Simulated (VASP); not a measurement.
# Nb3Pd (Cmmm) in VASP: single point with PBEsol

Aim: the single point of Nb3Pd with PBEsol.

Everything below comes from runs of VASP 6.6.1. Logs are shortened: lines on timing, memory, paths and dates and some standing lists are left out, and cuts for length are marked.

## 1. The cell of the first run

The structure is orthorhombic, space group Cmmm (No. 65). Conventional cell: a = 3.445 Å, b = 4.435 Å, c = 9.077 Å, α = 90.00°, β = 90.00°, γ = 90.00°. Within 3.7 Å of Nb (site symmetry mm2) lie 4 Pd at 2.78 to 3.11 Å and 10 Nb at 2.81 to 3.45 Å. Nb (site symmetry mmm) has 14 Nb at 2.81 to 3.45 Å within 3.7 Å. Within 3.7 Å of Pd (site symmetry mmm) lie 8 Nb at 2.78 to 3.11 Å and 6 Pd at 2.81 to 3.45 Å.

## 2. Single point, PBEsol

INCAR reads:

```
SYSTEM = Nb3Pd
  ALGO = Normal
  EDIFF = 1E-7
  ENCUT = 520
  GGA = PS
  ISIF = 2
  ISMEAR = -1
  LASPH = .True.
  LCHARG = .False.
  LREAL = .False.
  LWAVE = .False.
  NBANDS = 32
  NELM = 60
  PREC = Accurate
  SIGMA = 0.1
```

KPOINTS reads:

```
k-points
0
Gamma
  8 8 3
  0 0 0
```

POSCAR reads:

```
Nb3Pd
1.0
    1.7225900000     -2.2173600000      0.0000000000
    1.7225900000      2.2173600000      0.0000000000
    0.0000000000      0.0000000000      9.0767100000
Nb Pd
3 1
Direct
    0.5000000000      0.5000000000      0.7602100000
    0.0000000000      0.0000000000      0.5000000000
    0.5000000000      0.5000000000      0.2397900000
    0.0000000000      0.0000000000      0.0000000000
```

Potentials or basis: VASP PAW PBE potentials, release 64 (Nb_sv, Pd).

On the command line:

```console
$ cat potpaw_PBE.64/Nb_sv/POTCAR potpaw_PBE.64/Pd/POTCAR > POTCAR
$ mpirun -np 1 vasp_std > vasp.out
```

OUTCAR:

```text
SYSTEM = Nb3Pd
   EDIFF = 1E-7
   ENCUT = 520
   GGA = PS
   ISIF = 2
   ISMEAR = -1
   LASPH = .True.
   LREAL = .False.
   NELM = 60
   PREC = Accurate

 ion  position               nearest neighbor table
   1  0.500  0.500  0.760-   4 2.78   4 2.78   2 2.92   2 2.92   4 3.11   4 3.11
   2  0.000  0.000  0.500-   1 2.92   3 2.92   1 2.92   3 2.92
   3  0.500  0.500  0.240-   4 2.78   4 2.78   2 2.92   2 2.92   4 3.11   4 3.11
   4  0.000  0.000  0.000-   1 2.78   3 2.78   1 2.78   3 2.78   1 3.11   3 3.11   1 3.11   3 3.11

  LATTYP: Found a base centered orthorhombic cell.
 ALAT       =     3.4451800000
 B/A-ratio  =     1.2872244701
 C/A-ratio  =     2.6346112540

  Lattice vectors:

 A1 = (   1.7225900000,  -2.2173600000,   0.0000000000)
 A2 = (   1.7225900000,   2.2173600000,   0.0000000000)
 A3 = (   0.0000000000,   0.0000000000,   9.0767100000)

Analysis of symmetry for initial positions (statically):
=====================================================================
 Subroutine PRICEL returns:
 Original cell was already a primitive cell.

 Routine SETGRP: Setting up the symmetry group for a
 base centered orthorhombic supercell.

 Subroutine GETGRP returns: Found  8 space group operations
 (whereof  8 operations were pure point group operations)
 out of a pool of  8 trial point group operations.

The static configuration has the point symmetry D_2h.

Analysis of symmetry for dynamics (positions and initial velocities):
=====================================================================
 Subroutine PRICEL returns:
 Original cell was already a primitive cell.

 Routine SETGRP: Setting up the symmetry group for a
 base centered orthorhombic supercell.

 Subroutine GETGRP returns: Found  8 space group operations
 (whereof  8 operations were pure point group operations)
 out of a pool of  8 trial point group operations.

The dynamic configuration has the point symmetry D_2h.

 Subroutine INISYM returns: Found  8 space group operations
 (whereof  8 operations are pure point group operations),
 and found     1 'primitive' translations

----------------------------------------------------------------------------------------

                                     Primitive cell

  volume of cell :      69.3388

  direct lattice vectors                    reciprocal lattice vectors
     1.722590000 -2.217360000  0.000000000     0.290260596 -0.225493380  0.000000000
[... 89 lines left out ...]
   NELM   =     60;   NELMIN=  2; NELMDL= -5     # of ELM steps
   EDIFF  = 0.1E-06   stopping-criterion for ELM
   LREAL  =      F    real-space projection
   EDIFFG = 0.1E-05   stopping-criterion for IOM
   NSW    =      0    number of steps for IOM
   IBRION =     -1    ionic relax: 0-MD 1-quasi-New 2-CG
   NFREE  =      0    steps in history (QN), initial steepest desc. (CG)
   ISIF   =      2    stress and relaxation
   ISYM   =      2    0-nonsym 1-usesym 2-fastsym
   POTIM  = 0.5000    time-step for ionic-motion
   TEBEG  =    0.0;   TEEND  =   0.0 temperature during run
   PSTRESS=    0.0 pullay stress
   NELECT =      49.0000    total number of electrons
   NUPDOWN=      -1.0000    fix difference up-down
   EMIN   =  10.00;   EMAX   =-10.00  energy-range for DOS
   EFERMI =   0.00;   METHOD = LEGACY
   ISMEAR =    -1;   SIGMA  =   0.10  broadening in eV -4-tet -1-fermi 0-gaus
   EFERMI_NEDOS =   21; number of points for ismear=-14 and -15
   IALGO  =     38    algorithm
   IMIX   =      4    mixing-type and parameters
     AMIX     =   0.40;   BMIX     =  1.00
     AMIX_MAG =   1.60;   BMIX_MAG =  1.00
  volume/ion in A,a.u.               =      17.33       116.98
  Fermi-wavevector in a.u.,A,eV,Ry     =   1.458192  2.755583 28.930387  2.126323
  Thomas-Fermi vector in A             =   2.574905
   LORBIT       =      0    0 simple, 1 ext, 2 COOP (PROOUT), +10 PAW based schemes
   GGA     = PS    functional components
   LHFCALC =     F    Hartree Fock is set to
   AEXX    =    0.0000 exact exchange contribution
   IVDW    =     0    specifies the selected vdW correction
   LEPSILON=     F    determine dielectric tensor
   LRPA    =     F    only Hartree local field effects (RPA)
 non-spin polarized calculation
  energy-cutoff  :      520.00
  volume of cell :       69.34
 maximum number of plane-waves:      1890
 NGX is ok and might be reduce to    24
   NGX = 11   NGY = 11   NGZ = 33

 number of electron      49.0000000 magnetization

 Free energy of the ion-electron system (eV)
  ---------------------------------------------------
  ext. energy  EPLUGINS =         0.00000000
  ---------------------------------------------------
  free energy    TOTEN  =       -39.54691809 eV

  energy without entropy =      -39.43912544  energy(sigma->0) =      -39.49302176

 E-fermi :  10.8607     XC(G=0): -12.7459

 val. band max:       10.8583376457   @ k =   0.5000   0.1250   0.3333
 cond. band min:      10.8721518624   @ k =  -0.1250   0.1250   0.0000
 fundamental gap:      0.0138142167
 Fermi energy:        10.8607278704

 k-point     1 :       0.0000    0.0000    0.0000
  band No.  band energies     occupation
      1     -43.6765      2.00000
      2     -43.6588      2.00000
      3     -43.3401      2.00000
      4     -20.0953      2.00000
      5     -19.8262      2.00000
      6     -19.2843      2.00000
[... 829 lines left out ...]
     31      13.8825      0.00000
     32      14.0010      0.00000

 [... further k-points ...]

------------------------ aborting loop because EDIFF is reached ----------------------------------------

  FORCE on cell =-STRESS in cart. coord.  units (eV):
  Direction    XX          YY          ZZ          XY          YZ          ZX
  --------------------------------------------------------------------------------------
  -------------------------------------------------------------------------------------
  Total       -3.3887910     -3.2455704     -2.9998539      0.0000000      0.0000000      0.0000000
  in kB      -78.3030676    -74.9937438    -69.3160969      0.0000000      0.0000000      0.0000000
  external PRESSURE =     -74.2043028 kB  Pullay stress =       0.0000000 kB

 VOLUME and BASIS-vectors are now :
 -----------------------------------------------------------------------------
  energy-cutoff  :      520.00
  volume of cell :       69.34
      direct lattice vectors                 reciprocal lattice vectors
     1.722590000 -2.217360000  0.000000000     0.290260596 -0.225493380  0.000000000
     1.722590000  2.217360000  0.000000000     0.290260596  0.225493380  0.000000000
     0.000000000  0.000000000  9.076710000     0.000000000  0.000000000  0.110172078

 POSITION                                       TOTAL-FORCE (eV/Angst)
 -----------------------------------------------------------------------------------
      1.72259      0.00000      6.90021         0.000000      0.000000     -0.000790
      0.00000      0.00000      4.53836        -0.000000      0.000000      0.000000
      1.72259      0.00000      2.17650         0.000000      0.000000      0.000790
      0.00000      0.00000      0.00000        -0.000000      0.000000      0.000000
 -----------------------------------------------------------------------------------
    total drift:                                0.000000     -0.000000      0.000000

  FREE ENERGIE OF THE ION-ELECTRON SYSTEM (eV)
  ---------------------------------------------------
  free  energy   TOTEN  =       -39.5469180863 eV

  energy  without entropy=      -39.4391254409  energy(sigma->0) =      -39.49302176
```

Run time: 3.3 min. Hardware: 1 thread of Intel Xeon 8259CL, shared host; peak memory 0.23 GiB.

Results:

```
Free energy            : -39.5469 eV
Pressure               : -7.4 GPa
Band gap on the k mesh : zero (an odd number of electrons rules out a gap without spin polarisation)
```

Stress tensor (GPa, compression positive):
```
-7.83  0.00  0.00
 0.00 -7.50  0.00
 0.00  0.00 -6.93
```

Caveat: the cell stands under tension; the PAW data sets were made with another functional, which shifts forces and pressure a little.
